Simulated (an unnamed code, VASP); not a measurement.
# Cross-check of CuI between VASP and the unnamed code

Wanted: the spread between two codes on one cell, functional and k mesh. The cell is taken from a series of VASP runs on this material, whose earlier steps may have relaxed, scaled or displaced it; both programs get it as it stands.

Method: plane waves, with VASP 6.6.1 beside it; zone-centre phonons at LDA and zone-centre phonons at r2SCAN, in the unnamed code.

## (1) The structure

The structure is cubic, space group F-43m (No. 216). Conventional cell: a = 6.032 Å, b = 6.032 Å, c = 6.032 Å, α = 90.00°, β = 90.00°, γ = 90.00°. I has 4 Cu at 2.61 Å nearest. Nearest to Cu lie 4 I at 2.61 Å. Farther neighbours and most contacts between anions are not listed.

## (2) the unnamed code: zone-centre phonons, LDA

The unnamed code runs on its default PAW (the set named soft_2) files.

Second derivatives magnify differences that forces hide, and they need a tight electronic threshold.

Input file input.yaml:

```yaml
crystal:
  lattice:
    - [0.0, 3.016, 3.016]
    - [3.016, 0.0, 3.016]
    - [3.016, 3.016, 0.0]
  atoms:
    - { symbol: I, position: [0.0, 0.0, 0.0] }
    - { symbol: Cu, position: [0.75, 0.75, 0.75] }
hamiltonian:
  xc: lda
  pseudopotentials: { kind: paw }
kpoints:
  mp_grid: { grid: [10, 10, 10] }
scf:
  occupations: { method: fixed }
phonons:
  method: dfpt
  qpoints: [[0, 0, 0]]
  dielectric: true
  rigid_motions: translations
```

Launch:

```
$ dft run input.yaml --threads 4 --pin off --max-ram 9216MiB --backend cpu --events-out ev --progress --plain --runs-dir out
```

Numbers of over 12 decimals in the logs are rounded to 6 here.

The log of the run:

```text
Engine: dft, aarch64-unknown-linux-gnu
Pseudopotentials: kind: paw
Pseudopotential: I, paw, valence charge 17, recommended cutoff 420 eV (normal), I.paw
Pseudopotential: Cu, paw, valence charge 19, recommended cutoff 420 eV (normal), Cu.paw
Functional definition: SPW92
  exchange = slater_x
  correlation = pw_c
Crystal: 2 atoms, lattice volume = 54.869 Å³
Basis set: ecut = 420 eV, 1067 PW (Γ), exchange–correlation on 60×60×60 points (8 copies of the dense FFT grid, shifted against one another)
Bands: 22, of which v1, the nominal top of the filled ones, is band 18 counted from 1 (17 counted from 0)
Symmetry: 24 space group operations
k-points: 171 of 1000 (irreducible under 4 space group operations, time reversal used)
Non-local potential: I, projectors of the file, l = 0: 2, l = 1: 2, l = 2: 2, l = 3: 2
Non-local potential: Cu, projectors of the file, l = 0: 3, l = 1: 2, l = 2: 3, l = 3: 1
PAW form: soft (Blöchl's): semilocal exchange-correlation on the pseudo side does not see the compensation charge
PAW frozen core: I, regenerated for the run's functional, and the local potential with it (the file was generated under x = pbe(κ = 0.804, μ = 0.219515), c = pbe(β = 0.066725))
PAW frozen core: Cu, regenerated for the run's functional, and the local potential with it (the file was generated under x = pbe(κ = 0.804, μ = 0.219515), c = pbe(β = 0.066725))
PAW one-centre angular grid: I, 590 points (default); XC on 64 Gauss nodes
PAW one-centre angular grid: Cu, 590 points (default); XC on 64 Gauss nodes
Initial density: superposition of atomic densities (neutral atoms: chi_scale 0, normalization atom), corrected by the library's trained network
Initial wavefunctions: pseudopotential atomic-orbital guess
Functional: x = slater, c = lda
SCF iter   1: F=—  HF=-13911.747000 eV  |F-HF|=—  |Δ(HF+E_count)|=         —  Δρ=1.05e-2  dr2=2.67e-2  ethr=1.77e-3  ⟨swp⟩=5.0  Hψ=15348  notcnv=0  defer=333
preconditioner: auto → none  [insulator: Δε(μ)=0.889 eV  Ē_g=8.935 eV  n_scr=14 (ndim 8)  ℏωp=21.3 eV  f_vac=0.177  ε∞_Penn≈6.7]
SCF iter   2: F=—  HF=-13911.751687 eV  |F-HF|=—  |Δ(HF+E_count)|=   4.69e-3  Δρ=1.11e-2  dr2=4.67e-2  ethr=7.42e-5  ⟨swp⟩=2.1  Hψ=8568  notcnv=0  defer=334
SCF iter   3: F=—  HF=-13911.739973 eV  |F-HF|=—  |Δ(HF+E_count)|=   1.17e-2  Δρ=3.11e-3  dr2=2.32e-3  ethr=7.42e-5  ⟨swp⟩=2.1  Hψ=7020  notcnv=0  defer=334
SCF iter   4: F=—  HF=-13911.739653 eV  |F-HF|=—  |Δ(HF+E_count)|=   3.20e-4  Δρ=6.34e-4  dr2=9.09e-5  ethr=6.43e-6  ⟨swp⟩=2.0  Hψ=6271  notcnv=0  defer=334
SCF iter   5: F=—  HF=-13911.739651 eV  |F-HF|=—  |Δ(HF+E_count)|=   2.08e-6  Δρ=7.81e-5  dr2=2.32e-6  ethr=2.53e-7  ⟨swp⟩=2.0  Hψ=5301  notcnv=0  defer=334
SCF iter   6: F=—  HF=-13911.739647 eV  |F-HF|=—  |Δ(HF+E_count)|=   3.49e-6  Δρ=3.84e-6  dr2=4.85e-9  ethr=6.44e-9  ⟨swp⟩=2.0  Hψ=4617  notcnv=0  defer=334
SCF iter   7: F=—  HF=-13911.739647 eV  |F-HF|=—  |Δ(HF+E_count)|=   2.13e-9  Δρ=8.44e-7  dr2=1.60e-10  ethr=1.35e-11  ⟨swp⟩=2.0  Hψ=6199  notcnv=0  defer=334
SCF iter   8: F=-13911.739647 eV  HF=-13911.739647 eV  |F-HF|=0.00e0  |Δ(HF+E_count)|=  8.00e-11  Δρ=1.44e-7  dr2=8.27e-12  ethr=1.00e-12  ⟨swp⟩=9.7  Hψ=23915  notcnv=0
SCF 1 converged in 8 iterations: F = -13911.739647 eV  dr2 = 8.27e-12
  greatest PAW one-centre occupation: 1.000 electrons in one spin orbital (limit 2), on the Cu atom at site 1 (counted from 0), in its partial waves of l = 0
NSCF: frozen V_eff on 2 k-points
DFPT response loops at Γ: preconditioner auto → none (the input reference at scf.mixing.eps_inf says where Resta's filter doesn't serve); β = 0.50; Broyden in place of MSR1
── the response to a field inside a basis, on 10×10×10 k-points: an SCF that follows is theirs, and a resumed run solves both again ──
Bands: 19, of which v1, the nominal top of the filled ones, is band 18 counted from 1 (17 counted from 0)
k-points: 110 of 1000 (irreducible under 6 space group operations, time reversal used)
Initial density: handed on by an earlier stage of this run
Initial wavefunctions: pseudopotential atomic-orbital guess (no wavefunctions were taken with the density)
Eigensolver: Dense (110 Hₖ)
SCF iter   1: F=—  HF=-13911.738609 eV  |F-HF|=—  |Δ(HF+E_count)|=         —  Δρ=8.35e-5  dr2=6.95e-7  ethr=1.00e-1
preconditioner: auto → none  [insulator: Δε(μ)=1.194 eV  Ē_g=6.911 eV  n_scr=14 (ndim 8)  ℏωp=21.3 eV  f_vac=0.170  ε∞_Penn≈10.5]
SCF iter   2: F=—  HF=-13911.738609 eV  |F-HF|=—  |Δ(HF+E_count)|=   2.18e-7  Δρ=1.00e-4  dr2=3.26e-6  ethr=1.93e-9
SCF iter   3: F=—  HF=-13911.738610 eV  |F-HF|=—  |Δ(HF+E_count)|=   6.61e-7  Δρ=1.07e-4  dr2=3.84e-6  ethr=1.93e-9
SCF iter   4: F=-13911.738609 eV  HF=-13911.738609 eV  |F-HF|=1.18e-9  |Δ(HF+E_count)|=   1.03e-6  Δρ=7.14e-6  dr2=1.03e-8  ethr=1.93e-9
SCF 1 converged in 4 iterations: F = -13911.738609 eV  dr2 = 1.03e-8
DFPT response loops at Γ: mixed as the last ones told, above
WARN: field response: ε∞ stands inside a basis, on 10×10×10 points; the force constants stand on the 10×10×10 k-mesh, whose period is 13.17 times the interband length at k = (0.0000, 0.0000, 0.0000), direct gap 0.978 eV, under 14: take them and everything formed from them as unconverged, and compare with a denser kpoints.mp_grid
SCF converged after 8 iterations
Free energy (F): -13911.739647 eV
Harris-Foulkes:  -13911.739647 eV  (|F-HF|=0.00e0)
Internal energy: -13911.739647 eV  (E = F + TS)
E sigma→0 (E₀):  -13911.739647 eV
Fermi energy:    7.998046 eV
--- Per-component energies (eV) ---
  E_band       = -870.404201
  E_kinetic    = 491.011925
  E_local      = -7593.903409  (includes V_loc(G=0)·N_el)
  E_nonlocal   = 322.031350
  E_hartree    = 3523.032366
  E_xc         = -214.227968
  E_vxc        = -241.428401  (∫ρ·V_xc dr)
  E_paw        = -6265.434421  (= ΣΔE_a)
  E_vpaw       = -894.180962  (= ΣTr[D̂ρ^β])
  E_aug_tail   = 0.000237  (compensation charges beyond the density's cutoff)
  E_ewald      = -4175.480603
  E_core_change = 1.230875  (= ΣΔE_core)
  E_smearing   = -0.000000  (= −TS)
  E_closure    = 0.000000  (closes the sum)
  Σ components = -13911.739647   (vs F -13911.739647, Δ=0.00e0)
--- Band table (eV; the first three rows and the last of 171) ---
  k-point 0: bands = [... 14 lower, 6.0260, 7.9980, 7.9980, 7.9980, 8.9757, 12.8556, 12.8556, 12.8556]
  k-point 1: bands = [... 14 lower, 6.0215, 7.4871, 7.9172, 7.9172, 9.5372, 12.7397, 13.0055, 13.0055]
  k-point 2: bands = [... 14 lower, 6.0153, 6.8705, 7.7205, 7.7205, 10.0812, 12.9861, 13.3102, 13.3102]
  k-point 170: bands = [... 14 lower, 6.0147, 6.1550, 6.3116, 6.6968, 12.2159, 12.6823, 13.7693, 14.9342]
--- Phonons (Γ-DFPT): 2 representative perturbations + reference, on 171 of 1000 k-points (Σ response iterations 7) ---
  k mesh reduced under 4 symmetry operations, with k and −k counted as one. Each operation leaves every solved perturbation unchanged. A smaller set is not considered because the run solves the response to a homogeneous field
  ASR residual: 7.533e-5 → 0.000e0 eV/Å²; symmetrization residual: 2.689e-5 eV/Å²
  ASR residual per site (eV/Å²): 6.08e-5 7.53e-5
  Γ frequencies (cm⁻¹): 0.00 0.00 0.00 121.13 121.13 121.13
  ε∞ (high-frequency dielectric tensor):
        6.697499    -0.000000     0.000000
       -0.000000     6.697499     0.000000
        0.000000     0.000000     6.697499
  ε⁰ (static dielectric tensor: ions relaxed, cell fixed):
        8.455011     0.000000    -0.000000
        0.000000     8.455011     0.000000
       -0.000000     0.000000     8.455011
  ε⁰ − ε∞ (ionic part):
        1.757511     0.000000    -0.000000
        0.000000     1.757511     0.000000
       -0.000000     0.000000     1.757511
  softest optical mode at Γ: 121.13 cm⁻¹; the repairs (sum rule, projections) moved no ω² at Γ by more than (1.01 cm⁻¹)²
  Born effective charges Z* (e; rows j = field, columns β = displacement):
    site 0:
        -1.10339    0.00000    0.00000
        -0.00000   -1.10339   -0.00000
         0.00000   -0.00000   -1.10339
    site 1:
         1.10339   -0.00000   -0.00000
         0.00000    1.10339    0.00000
        -0.00000    0.00000    1.10339
  Z* charge neutrality: 2.527e-4 e pre-enforcement
  solved inside a basis spanned on kpoints, on 10×10×10 k-points, its susceptibility summed on 14×14×14: ε∞ is read to err by 1.9e-2, Z* by 2.0e-2 e (field_mesh: kpoints solves on kpoints); Z* is corrected for what the basis lacks
  optical modes at Γ without the LO–TO term, one row a degenerate level:
      ω (cm⁻¹)  modes    IR ((D/Å)²/amu)
        121.13      3             1.9900
  optical modes at Γ + LO–TO along q̂ = [1.0000, 0.0000, 0.0000]:
      ω (cm⁻¹)  modes    IR ((D/Å)²/amu)
        121.13      2             1.3267
        136.09      1             0.6633
  optical modes at Γ + LO–TO along q̂ = [0.0000, 1.0000, 0.0000]:
      ω (cm⁻¹)  modes    IR ((D/Å)²/amu)
        121.13      2             1.3267
        136.09      1             0.6633
  optical modes at Γ + LO–TO along q̂ = [0.0000, 0.0000, 1.0000]:
      ω (cm⁻¹)  modes    IR ((D/Å)²/amu)
        121.13      2             1.3267
        136.09      1             0.6633
--- Phonons (arbitrary-q DFPT): 1 explicit q-point ---
  q = [0, 0, 0] (of the zone-centre solve; hermiticity 2.35e-5, symmetrization 8.55e-13): -0.00 -0.00 0.00 121.13 121.13 121.13
  sum rule: each row above includes the acoustic sum rule's correction from the zone centre's row sums; it moved no ω² by more than (0.57 cm⁻¹)²
```

It took 49 s on 4 threads of Arm Neoverse V1, shared host; peak memory 1 GiB; 3.1 min of CPU time.

Reading the cycles: dr2 is the Hartree energy of the density residual (eV), the measure of convergence; HF is the Harris–Foulkes estimate of the energy, which meets the free energy F at convergence.

(Continued in part 2 of 3.)

[Lines on the potential files, build, host, timing and source positions are cut from VASP's logs without a mark.]

[Logs are printed without paths, hosts, clocks, repeated set-up lines and the standing remarks that a program may print on its own settings, such as how far it seeks lower states.]

[Hosts, paths, dates, database ids (printed as entryN), source tags and the programs' standing remarks are cut or masked in the printed files.]
